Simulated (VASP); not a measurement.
# Lattice of PW across functionals and dispersion corrections

Which functional gives the lattice of PW as experiment finds it, and is a dearer one worth its cost? The levels: LDA, PBEsol, r2SCAN, r2SCAN + rVV10, r2SCAN + D4, BLYP + D3(BJ) and vdW-DF-cx. The start is a cell from a database of measured crystal structures.

Main program and level: VASP 6.6.1; LDA; plane waves and PAW (P, W), in the first sound run; inputs show where later runs differ.

**Measured values to reproduce.**

For WP, MnP-type orthorhombic (crystals grown by chemical vapour transport, 300 K), “Dimensionality of the superconductivity in the transition metal pnictide WP” (2020, arxiv:2009.07849) gives, by powder X-ray diffraction, Rietveld refinement: lattice constant a (a, Pnma setting) 0.57222 ± 6e-05 nm; lattice constant b (b, Pnma setting) 0.32434 ± 9e-05 nm; lattice constant c (c, Pnma setting) 0.6211 ± 6e-05 nm.

**1. Starting point**

Before any relaxation, the start is as follows. The structure is orthorhombic, space group Pnma (No. 62). Conventional cell: a = 5.717 Å, b = 3.238 Å, c = 6.219 Å, α = 90.00°, β = 90.00°, γ = 90.00°. Nearest to P lie 5 W at 2.36 to 2.51 Å. W has 5 P at 2.36 to 2.51 Å nearest. Farther neighbours are not listed.

Structure file:

```cif
data_structure
_symmetry_space_group_name_H-M 'Pnma'
_symmetry_Int_Tables_number 62
_cell_length_a 5.7170
_cell_length_b 3.2380
_cell_length_c 6.2190
_cell_angle_alpha 90.000
_cell_angle_beta 90.000
_cell_angle_gamma 90.000
_cell_volume 115.12
loop_
_atom_site_label
_atom_site_type_symbol
_atom_site_symmetry_multiplicity
_atom_site_Wyckoff_symbol
_atom_site_fract_x
_atom_site_fract_y
_atom_site_fract_z
_atom_site_occupancy
P1 P 4 c 0.80000 0.75000 0.62000 1
W1 W 4 c 0.00000 0.75000 0.17500 1
```

**2. Relaxation with LDA**

The start need not lie at this functional's minimum. ISIF = 3 frees volume, shape and positions, and EDIFFG sets the threshold on forces and stress at which the search stops. LDA, the lowest rung, knows the local density alone.

Input file INCAR:

```
SYSTEM = PW
PREC = Accurate
ENCUT = 520
EDIFF = 1E-06
NELM = 100
ISMEAR = -1
SIGMA = 0.05
LREAL = .FALSE.
ALGO = Normal
GGA = CA
NBANDS = 30
LASPH = .TRUE.
LORBIT = 11
LWAVE = .FALSE.
LCHARG = .FALSE.
KPAR = 8
IBRION = 2
NSW = 60
ISIF = 3
EDIFFG = -0.01
```

Input file POSCAR:

```
PW
1.0
    5.7170000000      0.0000000000      0.0000000000
    0.0000000000      3.2380000000      0.0000000000
    0.0000000000      0.0000000000      6.2190000000
P W
4 4
Direct
    0.8000000000      0.7500000000      0.6200000000
    0.2000000000      0.2500000000      0.3800000000
    0.7000000000      0.2500000000      0.1200000000
    0.3000000000      0.7500000000      0.8800000000
    0.0000000000      0.7500000000      0.1750000000
    0.0000000000      0.2500000000      0.8250000000
    0.5000000000      0.2500000000      0.6750000000
    0.5000000000      0.7500000000      0.3250000000
```

Input file KPOINTS:

```
Automatic mesh
0
Gamma
4 6 3
0 0 0
```

PAW data sets: P and W (PBE family, release 64).

The run is started by

```bash
> mpirun -np 8 vasp_std
```

The log of the run:

```text
[banner, memory and clock lines left out]
running    8 mpi-ranks, on    1 nodes
 distrk:  each k-point on    1 cores,    8 groups
 distr:  one band on    1 cores,    1 groups

 POSCAR found type information on POSCAR P W
 POSCAR found :  2 types and       8 ions
|                                                                             |
|           W    W    AA    RRRRR   N    N  II  N    N   GGGG   !!!           |
|           W    W   A  A   R    R  NN   N  II  NN   N  G    G  !!!           |
|           W    W  A    A  R    R  N N  N  II  N N  N  G       !!!           |
|           W WW W  AAAAAA  RRRRR   N  N N  II  N  N N  G  GGG   !            |
|           WW  WW  A    A  R   R   N   NN  II  N   NN  G    G                |
|           W    W  A    A  R    R  N    N  II  N    N   GGGG   !!!           |
|                                                                             |
|     For optimal performance we recommend to set                             |
|       NCORE = 2 up to number-of-cores-per-socket                            |
|     NCORE specifies how many cores store one orbital (NPAR=cpu/NCORE).      |
|     This setting can greatly improve the performance of VASP for DFT.       |
|     The default, NCORE=1 might be grossly inefficient on modern             |
|     multi-core architectures or massively parallel machines. Do your        |
|     Unfortunately you need to use the default for GW and RPA                |
|     calculations (for HF NCORE is supported but not extensively tested      |
|     yet).                                                                   |
|                                                                             |

|                                                                             |
|               ----> ADVICE to this user running VASP <----                  |
|                                                                             |
|     You enforced a specific xc type in the INCAR file but a different       |
|     [... a line on the potential file left out ...]
|     I HOPE YOU KNOW WHAT YOU ARE DOING!                                     |
|                                                                             |

 LDA part: xc-table for (Slater(with rela. corr.)+CA(PZ))
 , standard interpolation
 POSCAR, INCAR and KPOINTS ok, starting setup
 FFT: planning ... GRIDC
 FFT: planning ... GRID_SOFT
 FFT: planning ... GRID
 WAVECAR not read
 entering main loop
       N       E                     dE             d eps       ncg     rms          rms(c)
DAV:   1     0.168429692112E+03    0.16843E+03   -0.19463E+04  1440   0.131E+03
DAV:   2    -0.679151989305E+02   -0.23634E+03   -0.22653E+03  1748   0.304E+02
DAV:   3    -0.855031972798E+02   -0.17588E+02   -0.16927E+02  2048   0.681E+01
DAV:   4    -0.860087891985E+02   -0.50559E+00   -0.49143E+00  1916   0.114E+01
DAV:   5    -0.860219612130E+02   -0.13172E-01   -0.13092E-01  1948   0.173E+00    0.595E+01
DAV:   6    -0.829541152675E+02    0.30678E+01   -0.91176E+00  2100   0.129E+01    0.273E+01
DAV:   7    -0.824225041075E+02    0.53161E+00   -0.11705E+00  1766   0.514E+00    0.791E+00
DAV:   8    -0.823991359166E+02    0.23368E-01   -0.18375E-01  2028   0.222E+00    0.747E-01
DAV:   9    -0.823929610664E+02    0.61749E-02   -0.14424E-02  1728   0.564E-01    0.438E-01
DAV:  10    -0.823924882372E+02    0.47283E-03   -0.64076E-03  1960   0.352E-01    0.136E-01
DAV:  11    -0.823924538911E+02    0.34346E-04   -0.48768E-04  1870   0.998E-02    0.702E-02
DAV:  12    -0.823924596881E+02   -0.57970E-05   -0.51213E-05  1730   0.339E-02    0.338E-02
DAV:  13    -0.823924544960E+02    0.51921E-05   -0.25970E-05  1772   0.225E-02    0.420E-03
DAV:  14    -0.823924546420E+02   -0.14602E-06   -0.21457E-06  1306   0.856E-03
   1 F= -.82392455E+02 E0= -.82370638E+02  d E =-.823925E+02
 curvature:   0.00 expect dE= 0.000E+00 dE for cont linesearch  0.000E+00
 trial: gam= 0.00000 g(F)=  0.166E+01 g(S)=  0.190E+01 ort = 0.000E+00 (trialstep = 0.100E+01)
 search vector abs. value=  0.356E+01
 bond charge predicted
       N       E                     dE             d eps       ncg     rms          rms(c)
DAV:   1    -0.834002346779E+02   -0.10078E+01   -0.11809E+02  1446   0.514E+01    0.203E+01
DAV:   2    -0.825568050831E+02    0.84343E+00   -0.45253E+00  1852   0.109E+01    0.132E+01
DAV:   3    -0.820417885222E+02    0.51502E+00   -0.99471E-01  1752   0.445E+00    0.223E+00
DAV:   4    -0.820308593523E+02    0.10929E-01   -0.58682E-02  2128   0.114E+00    0.445E-01
DAV:   5    -0.820303425639E+02    0.51679E-03   -0.41170E-03  1822   0.287E-01    0.956E-02
DAV:   6    -0.820302815437E+02    0.61020E-04   -0.50495E-04  1952   0.111E-01    0.712E-02
DAV:   7    -0.820302877158E+02   -0.61721E-05   -0.32602E-05  1892   0.285E-02    0.277E-02
DAV:   8    -0.820302872824E+02    0.43340E-06   -0.87581E-06  1864   0.115E-02
   2 F= -.82030287E+02 E0= -.82011662E+02  d E =0.362167E+00
[... from here on, the cycles between the ionic steps are left out ...]
   3 F= -.83128669E+02 E0= -.83107078E+02  d E =-.736215E+00
   4 F= -.84026977E+02 E0= -.84013387E+02  d E =-.898308E+00
   5 F= -.84097732E+02 E0= -.84084082E+02  d E =-.969063E+00
   6 F= -.84592226E+02 E0= -.84580161E+02  d E =-.494494E+00
   7 F= -.84602537E+02 E0= -.84591084E+02  d E =-.504805E+00
   8 F= -.84735312E+02 E0= -.84719792E+02  d E =-.132775E+00
   9 F= -.84746531E+02 E0= -.84732372E+02  d E =-.143994E+00
  10 F= -.84761204E+02 E0= -.84745477E+02  d E =-.146728E-01
  11 F= -.84793476E+02 E0= -.84778400E+02  d E =-.469449E-01
  12 F= -.84824631E+02 E0= -.84809833E+02  d E =-.311551E-01
  13 F= -.84834951E+02 E0= -.84820461E+02  d E =-.414751E-01
  14 F= -.84850301E+02 E0= -.84835917E+02  d E =-.153499E-01
  15 F= -.84850983E+02 E0= -.84836645E+02  d E =-.160317E-01
  16 F= -.84848222E+02 E0= -.84833855E+02  d E =0.276031E-02
  17 F= -.84851923E+02 E0= -.84837569E+02  d E =-.940209E-03
  18 F= -.84852086E+02 E0= -.84837643E+02  d E =-.163290E-03
  19 F= -.84852093E+02 E0= -.84837663E+02  d E =-.170237E-03
  20 F= -.84852093E+02 E0= -.84837664E+02  d E =-.169995E-03
 curvature:  -0.37 expect dE=-0.110E-04 dE for cont linesearch -0.663E-07
 ZBRENT: accuracy reached
 trial: gam= 0.04689 g(F)=  0.248E-04 g(S)=  0.460E-05 ort = 0.978E-05 (trialstep = 0.803E+00)
 search vector abs. value=  0.315E-04
 bond charge predicted
       N       E                     dE             d eps       ncg     rms          rms(c)
DAV:   1    -0.848521102336E+02   -0.17437E-04   -0.19743E-03  1440   0.198E-01    0.211E-02
DAV:   2    -0.848521099660E+02    0.26759E-06   -0.27860E-05  1934   0.256E-02    0.129E-02
DAV:   3    -0.848521088941E+02    0.10719E-05   -0.30270E-06  1414   0.874E-03    0.212E-03
DAV:   4    -0.848521089119E+02   -0.17778E-07   -0.27357E-07   816   0.342E-03
  21 F= -.84852109E+02 E0= -.84837671E+02  d E =-.161191E-04
 trial-energy change:   -0.000016  1 .order   -0.000016   -0.000024   -0.000008
 step:   1.2023(harm=  1.2023)  dis= 0.00061  next Energy=   -84.852111 (dE=-0.180E-04)
 reached required accuracy - stopping structural energy minimisation
```

Run time: 3 min. Hardware: 8 MPI ranks of AMD EPYC 7R43, shared host; peak memory 1.8 GiB; 21 min of CPU time.

The logs omit lines about the potential files and the build; timing stands in the text.

From OUTCAR (step 2):

```text
ion  position               nearest neighbor table
   1  0.800  0.750  0.620-   6 2.36   6 2.36   7 2.38   7 2.38   8 2.51   5 2.99
   2  0.200  0.250  0.380-   5 2.36   5 2.36   8 2.38   8 2.38   7 2.51   6 2.99
   3  0.700  0.250  0.120-   8 2.36   8 2.36   5 2.38   5 2.38   6 2.51   7 2.99
   4  0.300  0.750  0.880-   7 2.36   7 2.36   6 2.38   6 2.38   5 2.51   8 2.99
   5  0.000  0.750  0.175-   2 2.36   2 2.36   3 2.38   3 2.38   4 2.51   6 2.71   6 2.71   1 2.99
                             8 3.01   8 3.01
   6  0.000  0.250  0.825-   1 2.36   1 2.36   4 2.38   4 2.38   3 2.51   5 2.71   5 2.71   2 2.99
                             7 3.01   7 3.01
   7  0.500  0.250  0.675-   4 2.36   4 2.36   1 2.38   1 2.38   2 2.51   8 2.71   8 2.71   3 2.99
                             6 3.01   6 3.01
   8  0.500  0.750  0.325-   3 2.36   3 2.36   2 2.38   2 2.38   1 2.51   7 2.71   7 2.71   4 2.99
                             5 3.01   5 3.01

  LATTYP: Found a simple orthorhombic cell.
 ALAT       =     3.2380000000
 B/A-ratio  =     1.7655960469
 C/A-ratio  =     1.9206300185

 Subroutine GETGRP returns: Found  8 space group operations
 (whereof  2 operations were pure point group operations)

The static configuration has the point symmetry S_2 .
 The point group associated with its full space group is D_2h.

 Found     24 irreducible k-points:

   k-points           NKPTS =     24   k-points in BZ     NKDIM =     24   number of bands    NBANDS=     30

   dimension x,y,z NGX =    48 NGY =   24 NGZ =   48
   dimension x,y,z NGXF=    96 NGYF=   48 NGZF=   96

   ENCUT  =  520.0 eV  38.22 Ry    6.18 a.u.  10.63  6.02 11.56*2*pi/ulx,y,z

   NELECT =      44.0000    total number of electrons

 k-points in reciprocal lattice and weights: Automatic mesh
   0.00000000  0.00000000  0.00000000       0.014
   0.25000000  0.00000000  0.00000000       0.028
   0.50000000  0.00000000  0.00000000       0.014
   0.00000000  0.16666667  0.00000000       0.028
   0.25000000  0.16666667  0.00000000       0.056
   0.50000000  0.16666667  0.00000000       0.028
   0.00000000  0.33333333  0.00000000       0.028
   0.25000000  0.33333333  0.00000000       0.056
   0.50000000  0.33333333  0.00000000       0.028
[...]
0.25000000  0.50000000  0.33333333       0.056
   0.50000000  0.50000000  0.33333333       0.028

 average (electrostatic) potential at core
       1 -79.5807       2 -79.5807       3 -79.5807       4 -79.5807       5 -35.8414
       6 -35.8414       7 -35.8414       8 -35.8414

 E-fermi :   9.4102

 k-point     1 :       0.0000    0.0000    0.0000
  band No.  band energies     occupation
    ...
     19       8.4071      2.00000
     20       8.4689      2.00000
     21       8.5762      2.00000
     22       8.8164      1.99999
     23       8.8965      1.99993
     24      10.0005      0.00001
     25      10.3591      0.00000
     26      10.6520      0.00000
     27      10.8920      0.00000
     28      11.2182      0.00000
    ...

 k-point     2 :       0.2500    0.0000    0.0000
  band No.  band energies     occupation
    ...
     19       8.2210      2.00000
     20       8.3075      2.00000
     21       8.3491      2.00000
     22       9.3861      1.23622
     23       9.3874      1.22336
     24      10.0970      0.00000
     25      10.4034      0.00000
     26      10.6458      0.00000
     27      11.0085      0.00000
     28      11.3673      0.00000
    ...

 k-point     3 :       0.5000    0.0000    0.0000
  band No.  band energies     occupation
    ...
     18       6.6675      2.00000
     19       8.1734      2.00000
     20       8.1734      2.00000
     21       8.8924      1.99994
     22       8.8924      1.99994
     23      10.0354      0.00001
     24      10.0354      0.00001
     25      10.8502      0.00000
     26      10.8502      0.00000
     27      11.2539      0.00000
    ...

  Total        0.0120773      0.0026994      0.0288759     -0.0000000      0.0000000      0.0000000
  in kB        0.1706889      0.0381504      0.4081057     -0.0000000      0.0000000      0.0000000
  external PRESSURE =       0.2056483 kB  Pullay stress =       0.0000000 kB

  energy-cutoff  :      520.00
  volume of cell :      113.36
      direct lattice vectors                 reciprocal lattice vectors
     5.680568035  0.000000000  0.000000000     0.176038733  0.000000000  0.000000000
    -0.000000000  3.225372317  0.000000000    -0.000000000  0.310041726  0.000000000
     0.000000000  0.000000000  6.187318358     0.000000000  0.000000000  0.161620906

 POSITION                                       TOTAL-FORCE (eV/Angst)
 -----------------------------------------------------------------------------------
      4.64224      2.41903      3.49988        -0.000794     -0.000000     -0.003197
      1.03833      0.80634      2.68743         0.000794      0.000000      0.003197
      3.87862      0.80634      0.40622         0.000794      0.000000     -0.003197
      1.80195      2.41903      5.78109        -0.000794     -0.000000      0.003197
      5.60291      2.41903      1.16184         0.004079      0.000000      0.001007
      0.07766      0.80634      5.02547        -0.004079     -0.000000     -0.001007
      2.91794      0.80634      4.25550        -0.004079     -0.000000      0.001007
      2.76262      2.41903      1.93181         0.004079      0.000000     -0.001007
 -----------------------------------------------------------------------------------
    total drift:                               -0.000000      0.000000      0.000000

  FREE ENERGIE OF THE ION-ELECTRON SYSTEM (eV)
  ---------------------------------------------------
  free  energy   TOTEN  =       -84.8521089119 eV

  energy  without entropy=      -84.8232322969  energy(sigma->0) =      -84.83767060

 reached required accuracy - stopping structural energy minimisation

 total charge
# of ion       s       p       d       tot
------------------------------------------
    1        0.999   1.503   0.000   2.503
    2        0.999   1.503   0.000   2.503
    3        0.999   1.503   0.000   2.503
    4        0.999   1.503   0.000   2.503
    5        0.573   0.699   4.495   5.767
    6        0.573   0.699   4.495   5.767
    7        0.573   0.699   4.495   5.767
    8        0.573   0.699   4.495   5.767
--------------------------------------------------
tot          6.290   8.810  17.979  33.078

[... 3 further parts left out ...]
```

CONTCAR:

```
PW
   1.00000000000000
     5.6805680349453578    0.0000000000000000    0.0000000000000000
    -0.0000000000000000    3.2253723168951018    0.0000000000000000
     0.0000000000000000    0.0000000000000000    6.1873183584366700
  P               W
     4     4
Direct
     0.8172134332670178    0.7500000000000000    0.5656544514472027
     0.1827865667329822    0.2500000000000000    0.4343455485527972
     0.6827865667329822    0.2500000000000000    0.0656544514472028
     0.3172134332670178    0.7500000000000000    0.9343455485527973
     0.9863289768768020    0.7500000000000000    0.1877783847375730
     0.0136710231231980    0.2500000000000000    0.8122216152624269
     0.5136710231231980    0.2500000000000000    0.6877783847375731
     0.4863289768768020    0.7500000000000000    0.3122216152624269
```

The k-mesh is coarse for a metal. The PAW data sets were made with PBE, though LDA sets exist; this is a small mismatch. The data set W keeps the semicore shell frozen, which is cheaper and a little less accurate. The run keeps the 8 symmetry operations of its start, so it cannot find a distortion of lower symmetry.

Relaxation path:

```
step  energy less that of the first step (eV)  largest force (eV/Å)  pressure (GPa)  volume (Å³)
   1                                   0.0000                2.8946           13.74       115.12
   2                                   0.3622                0.9101          -27.15       136.89
   3                                  -0.7362                1.7648           -8.96       124.22
   4                                  -1.6345                1.3695           -3.63       119.79
   5                                  -1.7053                1.7652           -0.51       118.26
   6                                  -2.1998                0.9827            2.07       114.37
   7                                  -2.2101                0.9899            1.42       114.81
   8                                  -2.3429                0.4162           -5.37       116.54
   9                                  -2.3541                0.3649           -4.03       116.16
  10                                  -2.3687                0.4825            5.22       111.85
  11                                  -2.4010                0.3827            0.84       113.77
  12                                  -2.4322                0.2286            0.38       113.77
  13                                  -2.4425                0.2238           -0.02       113.77
  14                                  -2.4578                0.0761           -0.61       113.74
  15                                  -2.4585                0.0481           -0.75       113.73
  16                                  -2.4558                0.0385            1.72       112.68
  17                                  -2.4595                0.0320            0.07       113.37
  18                                  -2.4596                0.0129           -0.03       113.38
  19                                  -2.4596                0.0104           -0.02       113.38
  20                                  -2.4596                0.0103           -0.02       113.38
  21                                  -2.4597                0.0042            0.02       113.36
```

```
conventional cell, symmetrised  before  after  change
                         a (Å)   5.717  5.681  -0.6 %
                         b (Å)   3.238  3.225  -0.4 %
                         c (Å)   6.219  6.187  -0.5 %
              volume (Å³/atom)   14.39  14.17  -1.5 %
```

The atoms that moved most (Å, as changes of fractional coordinates times the final cell):

```
atom      dx     dy      dz  length
  P2  -0.098  0.000   0.336   0.350
  P3  -0.098  0.000  -0.336   0.350
  P4   0.098  0.000   0.336   0.350
  P1   0.098  0.000  -0.336   0.350
  W8  -0.078  0.000  -0.079   0.111
  W5  -0.078  0.000   0.079   0.111
  W6   0.078  0.000  -0.079   0.111
  W7   0.078  0.000   0.079   0.111
```

The relaxed structure:

```xyz
8
Lattice="5.6806 0.0000 0.0000 0.0000 3.2254 0.0000 0.0000 0.0000 6.1873" Properties=species:S:1:pos:R:3 pbc="T T T"
P     4.6422    2.4190    3.4999
P     1.0383    0.8063    2.6874
P     3.8786    0.8063    0.4062
P     1.8020    2.4190    5.7811
W    -0.0777    2.4190    1.1618
W     0.0777    0.8063    5.0255
W     2.9179    0.8063    4.2555
W     2.7626    2.4190    1.9318
```

Numbers from this step:

| Quantity | Value |
| --- | --- |
| electrons | 44 |
| bands | 30 |
| irreducible k-points | 24 |
| symmetry operations | 8 |
| free energy (TOTEN) | -84.8521 eV |
| energy at zero smearing | -84.8377 eV |
| Fermi energy | 9.410 eV |
| pressure | 0.02056 GPa |
| metallic | yes |
| SCF cycles over all ionic steps | 139 |

It ends with a largest force of 0.004 eV/Å and a pressure of 0.02 GPa. The volume lies -1.5 % from that of the database's start, which holds the thermal and zero-point expansion of its experiment. The conventional cell has a = 5.681, b = 3.225 and c = 6.187 Å.

(Continued in part 2 of 4.)

[Lines on the potential files, build, host, timing and source positions are cut from VASP's logs without a mark.]

[Logs are printed without paths, hosts, clocks, repeated set-up lines and the standing remarks that a program may print on its own settings, such as how far it seeks lower states.]

[Hosts, paths, dates, database ids (printed as entryN), source tags and the programs' standing remarks are cut or masked in the printed files.]

[A measured line is paired with the nearest computed mode of its activity, which favours agreement.]

[In band tables of VASP the shares of atoms and orbitals are scaled to a sum of 1 inside the atoms' spheres.]
